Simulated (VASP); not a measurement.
# SrCd (P1) in VASP: single point with PBEsol

Aim: the single point of SrCd with PBEsol.

All numbers are computed with VASP 6.6.1; they aren't measurements. Logs are shortened: lines on timing, memory, paths and dates and some standing lists are left out, and cuts for length are marked.

### Step 1. The cell of the first run

The typed cell holds 4 atoms: a = 8.006 Å, b = 4.003 Å, c = 4.003 Å, α = 90.00°, β = 90.00°, γ = 90.00°.

### Step 2. Single point, PBEsol

Input file INCAR:

```
SYSTEM = SrCd
PREC     = Accurate       ! precision mode
ENCUT    = 520            ! plane-wave cutoff, eV
EDIFF    = 1E-7           ! SCF threshold, eV
ISMEAR   = -1             ! smearing method
SIGMA    = 0.08           ! smearing width, eV
LREAL    = .False.        ! projectors in reciprocal space
LASPH    = .True.         ! aspherical terms in the spheres
NELM     = 100            ! most SCF steps
ALGO     = Normal         ! electronic algorithm
ISIF     = 2              ! what is computed and relaxed
LWAVE    = .False.        ! write WAVECAR
LCHARG   = .False.        ! write CHGCAR
GGA      = PS             ! functional
NBANDS   = 30             ! bands
```

Input file KPOINTS:

```
Automatic mesh
0
Gamma
  3 5 5
  0 0 0
```

Input file POSCAR:

```
SrCd
1.0
    8.0060000000      0.0000000000      0.0000000000
    0.0000000000      4.0030000000      0.0000000000
    0.0000000000      0.0000000000      4.0030000000
Sr Cd
2 2
Direct
    0.2025874344      0.5074639021      0.5031174119
    0.7551037972      0.5053579815      0.4980949288
    0.0086709968      0.0196709968      0.0090889333
    0.5243060205     -0.0296650012     -0.0100339745
```

Potentials or basis: VASP PAW PBE potentials, release 64 (Sr_sv, Cd).

Launch:

```
$ cat potpaw_PBE.64/Sr_sv/POTCAR potpaw_PBE.64/Cd/POTCAR > POTCAR
$ mpirun -np 1 vasp_std > vasp.out
```

OUTCAR:

```text
SYSTEM = SrCd
   PREC = Accurate
   ENCUT = 520
   EDIFF = 1E-7
   ISMEAR = -1
   LREAL = .False.
   LASPH = .True.
   NELM = 100
   ISIF = 2
   GGA = PS

 ion  position               nearest neighbor table
   1  0.203  0.507  0.503-   3 3.18   3 3.21   3 3.24   3 3.27   2 3.58   4 3.72   4 3.78   4 3.88
                             4 3.93   2 4.42
   2  0.755  0.505  0.498-   4 3.28   4 3.32   3 3.43   4 3.45   3 3.48   4 3.48   3 3.49   3 3.54
                             1 3.58   1 4.42
   3  0.009  0.020  0.009-   1 3.18   1 3.21   1 3.24   1 3.27   2 3.43   2 3.48   2 3.49   2 3.54

   4  0.524  0.970  0.990-   2 3.28   2 3.32   2 3.45   2 3.48   1 3.72   1 3.78   1 3.88   1 3.93

  LATTYP: Found a simple tetragonal cell.
 ALAT       =     4.0030000000
 C/A-ratio  =     2.0000000000

  Lattice vectors:

 A1 = (   0.0000000000,   4.0030000000,   0.0000000000)
 A2 = (   0.0000000000,   0.0000000000,   4.0030000000)
 A3 = (   8.0060000000,   0.0000000000,   0.0000000000)

Analysis of symmetry for initial positions (statically):
=====================================================================
 Subroutine PRICEL returns:
 Original cell was already a primitive cell.

 Routine SETGRP: Setting up the symmetry group for a
 simple tetragonal supercell.

 Subroutine GETGRP returns: Found  1 space group operations
 (whereof  1 operations were pure point group operations)
 out of a pool of 16 trial point group operations.

The static configuration has the point symmetry C_1 .

Analysis of symmetry for dynamics (positions and initial velocities):
=====================================================================
 Subroutine PRICEL returns:
 Original cell was already a primitive cell.

 Routine SETGRP: Setting up the symmetry group for a
 simple tetragonal supercell.

 Subroutine GETGRP returns: Found  1 space group operations
 (whereof  1 operations were pure point group operations)
 out of a pool of 16 trial point group operations.

The dynamic configuration has the point symmetry C_1 .

 Subroutine INISYM returns: Found  1 space group operations
 (whereof  1 operations are pure point group operations),
 and found     1 'primitive' translations

----------------------------------------------------------------------------------------

                                     Primitive cell

  volume of cell :     128.2882

  direct lattice vectors                    reciprocal lattice vectors
     8.006000000  0.000000000  0.000000000     0.124906320  0.000000000  0.000000000
     0.000000000  4.003000000  0.000000000     0.000000000  0.249812641  0.000000000
     0.000000000  0.000000000  4.003000000     0.000000000  0.000000000  0.249812641

  length of vectors
     8.006000000  4.003000000  4.003000000     0.124906320  0.249812641  0.249812641

  position of ions in fractional coordinates (direct lattice)
     0.202587434  0.507463902  0.503117412
     0.755103797  0.505357981  0.498094929
     0.008670997  0.019670997  0.009088933
     0.524306020  0.970334999  0.989966026

  ion indices of the primitive-cell ions
   primitive index   ion index
                 1           1
                 2           2
                 3           3
                 4           4

----------------------------------------------------------------------------------------

 KPOINTS: Automatic mesh

Automatic generation of k-mesh.
 Grid dimensions read from file:
 generate k-points for:    3    5    5

 Generating k-lattice:

  Cartesian coordinates                     Fractional coordinates (reciprocal lattice)
     0.041635440  0.000000000  0.000000000     0.333333333  0.000000000  0.000000000
     0.000000000  0.049962528  0.000000000     0.000000000  0.200000000  0.000000000
     0.000000000  0.000000000  0.049962528     0.000000000  0.000000000  0.200000000

  Length of vectors
     0.041635440  0.049962528  0.049962528

  Shift w.r.t. Gamma in fractional coordinates (k-lattice)
     0.000000000  0.000000000  0.000000000

 Subroutine IBZKPT returns following result:
 ===========================================

 Found     38 irreducible k-points:

 Following reciprocal coordinates:
            Coordinates               Weight
  0.000000  0.000000  0.000000      1.000000
  0.333333  0.000000  0.000000      2.000000
  0.000000  0.200000  0.000000      2.000000
  0.000000  0.000000  0.200000      2.000000
  0.333333  0.200000  0.000000      2.000000
  0.333333  0.000000  0.200000      2.000000
[... 16 lines left out ...]
  0.000000 -0.400000  0.200000      2.000000
  0.000000  0.200000  0.400000      2.000000
 [... further k-points ...]
   k-points           NKPTS =     38   k-points in BZ     NKDIM =     38   number of bands    NBANDS=     30
   number of dos      NEDOS =    301   number of ions     NIONS =      4
   total plane-waves  NPLWV =  54000
   dimension x,y,z NGX =    60 NGY =   30 NGZ =   30
   dimension x,y,z NGXF=   120 NGYF=   60 NGZF=   60
   ions per type =               2   2
   NGX,Y,Z   is equivalent  to a cutoff of  12.46, 12.46, 12.46 a.u.
   NGXF,Y,Z  is equivalent  to a cutoff of  24.92, 24.92, 24.92 a.u.
 SYSTEM =  SrCd
   PREC   = accura    normal or accurate (medium, high low for compatibility)
   ISTART =      0    job   : 0-new  1-cont  2-samecut
   ICHARG =      2    charge: 1-file 2-atom 10-const
   ISPIN  =      1    spin polarized calculation?
   LNONCOLLINEAR =      F non collinear calculations
   LSORBIT =      F    spin-orbit coupling
   LASPH  =      T    aspherical Exc in radial PAW
   ENCUT  =  520.0 eV  38.22 Ry    6.18 a.u.  14.89  7.44  7.44*2*pi/ulx,y,z
   NELM   =    100;   NELMIN=  2; NELMDL= -5     # of ELM steps
   EDIFF  = 0.1E-06   stopping-criterion for ELM
   LREAL  =      F    real-space projection
   EDIFFG = 0.1E-05   stopping-criterion for IOM
   NSW    =      0    number of steps for IOM
   IBRION =     -1    ionic relax: 0-MD 1-quasi-New 2-CG
   NFREE  =      0    steps in history (QN), initial steepest desc. (CG)
   ISIF   =      2    stress and relaxation
   ISYM   =      2    0-nonsym 1-usesym 2-fastsym
   POTIM  = 0.5000    time-step for ionic-motion
   TEBEG  =    0.0;   TEEND  =   0.0 temperature during run
   PSTRESS=    0.0 pullay stress
   NELECT =      44.0000    total number of electrons
   NUPDOWN=      -1.0000    fix difference up-down
   EMIN   =  10.00;   EMAX   =-10.00  energy-range for DOS
   EFERMI =   0.00;   METHOD = LEGACY
   ISMEAR =    -1;   SIGMA  =   0.08  broadening in eV -4-tet -1-fermi 0-gaus
   EFERMI_NEDOS =   21; number of points for ismear=-14 and -15
   IALGO  =     38    algorithm
   IMIX   =      4    mixing-type and parameters
     AMIX     =   0.40;   BMIX     =  1.00
     AMIX_MAG =   1.60;   BMIX_MAG =  1.00
  volume/ion in A,a.u.               =      32.07       216.43
  Fermi-wavevector in a.u.,A,eV,Ry     =   1.145944  2.165521 17.867009  1.313188
  Thomas-Fermi vector in A             =   2.282631
   LORBIT       =      0    0 simple, 1 ext, 2 COOP (PROOUT), +10 PAW based schemes
   GGA     = PS    functional components
   LHFCALC =     F    Hartree Fock is set to
   AEXX    =    0.0000 exact exchange contribution
   IVDW    =     0    specifies the selected vdW correction
   LEPSILON=     F    determine dielectric tensor
   LRPA    =     F    only Hartree local field effects (RPA)
 non-spin polarized calculation
  energy-cutoff  :      520.00
  volume of cell :      128.29
 maximum number of plane-waves:      3493
   NGX = 29   NGY = 15   NGZ = 15

 number of electron      44.0000004 magnetization

 Free energy of the ion-electron system (eV)
  ---------------------------------------------------
  ext. energy  EPLUGINS =         0.00000000
  ---------------------------------------------------
  free energy    TOTEN  =        -7.07936408 eV

  energy without entropy =       -7.02493143  energy(sigma->0) =       -7.05214775

 E-fermi :   2.1748     XC(G=0):  -9.2628

 val. band max:        2.0475128553   @ k =   0.0000   0.2000   0.4000
 cond. band min:       2.2182872056   @ k =   0.3333   0.4000  -0.4000
 fundamental gap:      0.1707743503
 Fermi energy:         2.1747821151

 k-point     1 :       0.0000    0.0000    0.0000
  band No.  band energies     occupation
      1     -33.5654      2.00000
      2     -33.5023      2.00000
      3     -15.8213      2.00000
      4     -15.5302      2.00000
      5     -15.5294      2.00000
      6     -15.4723      2.00000
[... 22 lines left out ...]
     29       6.2130      0.00000
     30       7.3213      0.00000

 k-point     2 :       0.3333    0.0000    0.0000
  band No.  band energies     occupation
      1     -33.5650      2.00000
      2     -33.5027      2.00000
      3     -15.7909      2.00000
      4     -15.5294      2.00000
      5     -15.5286      2.00000
      6     -15.5043      2.00000
[... 22 lines left out ...]
     29       5.6276      0.00000
     30       7.3296      0.00000

 k-point     3 :       0.0000    0.2000    0.0000
  band No.  band energies     occupation
      1     -33.5612      2.00000
      2     -33.4981      2.00000
      3     -15.8069      2.00000
      4     -15.6128      2.00000
      5     -15.5387      2.00000
      6     -15.5236      2.00000
[... 22 lines left out ...]
     29       5.8324      0.00000
     30       6.7486      0.00000

 k-point     4 :       0.0000    0.0000    0.2000
  band No.  band energies     occupation
      1     -33.5612      2.00000
      2     -33.4981      2.00000
      3     -15.8069      2.00000
      4     -15.6125      2.00000
      5     -15.5385      2.00000
      6     -15.5240      2.00000
[... 616 lines left out ...]
     29       6.1034      0.00000
     30       6.2918      0.00000

 k-point    23 :       0.0000   -0.4000    0.2000
  band No.  band energies     occupation
      1     -33.5502      2.00000
      2     -33.4874      2.00000
      3     -15.7750      2.00000
      4     -15.7307      2.00000
      5     -15.6500      2.00000
      6     -15.5900      2.00000
[... 22 lines left out ...]
     29       6.1078      0.00000
     30       6.2966      0.00000

 k-point    24 :       0.0000    0.2000    0.4000
  band No.  band energies     occupation
      1     -33.5502      2.00000
      2     -33.4874      2.00000
      3     -15.7748      2.00000
      4     -15.7307      2.00000
      5     -15.6502      2.00000
      6     -15.5902      2.00000
[... 22 lines left out ...]
     29       6.1025      0.00000
     30       6.2854      0.00000

 [... further k-points ...]

------------------------ aborting loop because EDIFF is reached ----------------------------------------

  FORCE on cell =-STRESS in cart. coord.  units (eV):
  Direction    XX          YY          ZZ          XY          YZ          ZX
  --------------------------------------------------------------------------------------
  -------------------------------------------------------------------------------------
  Total        0.9532105      0.2754226      0.3209091     -0.1903533      0.0444251     -0.0415454
  in kB       11.9045402      3.4397224      4.0077981     -2.3773016      0.5548207     -0.5188561
  external PRESSURE =       6.4506869 kB  Pullay stress =       0.0000000 kB

 VOLUME and BASIS-vectors are now :
 -----------------------------------------------------------------------------
  energy-cutoff  :      520.00
  volume of cell :      128.29
      direct lattice vectors                 reciprocal lattice vectors
     8.006000000  0.000000000  0.000000000     0.124906320  0.000000000  0.000000000
     0.000000000  4.003000000  0.000000000     0.000000000  0.249812641  0.000000000
     0.000000000  0.000000000  4.003000000     0.000000000  0.000000000  0.249812641

 POSITION                                       TOTAL-FORCE (eV/Angst)
 -----------------------------------------------------------------------------------
      1.62191      2.03138      2.01398         1.421798      0.083856      0.044198
      6.04536      2.02295      1.99387        -0.297882     -0.134436     -0.004754
      0.06942      0.07874      0.03638        -0.598016     -0.179192     -0.100903
      4.19759      3.88425      3.96283        -0.525901      0.229772      0.061459
 -----------------------------------------------------------------------------------
    total drift:                                0.000139     -0.000281      0.000012

  FREE ENERGIE OF THE ION-ELECTRON SYSTEM (eV)
  ---------------------------------------------------
  free  energy   TOTEN  =        -7.0793640773 eV

  energy  without entropy=       -7.0249314278  energy(sigma->0) =       -7.05214775
```

Wall time 76 s (1 thread of AMD EPYC 9R45 (Zen 5), shared host); peak memory 0.27 GiB.

What came out:

| Quantity | Value |
| --- | --- |
| Free energy | -7.0794 eV |
| Pressure | 0.6 GPa |
| Largest force | 1.425 eV/Å |
| Band gap on the k mesh | zero (bands 22 and 23 overlap by 1.71 eV) |

Forces in eV/Å, atoms in the order of the input:
```
Sr   1.422  0.084  0.044
Sr  -0.298 -0.134 -0.005
Cd  -0.598 -0.179 -0.101
Cd  -0.526  0.230  0.061
```

Caveat: the PAW data sets were made with another functional, which shifts forces and pressure a little.

The gap in the log of VASP goes by the Fermi energy; the results here count the filled bands.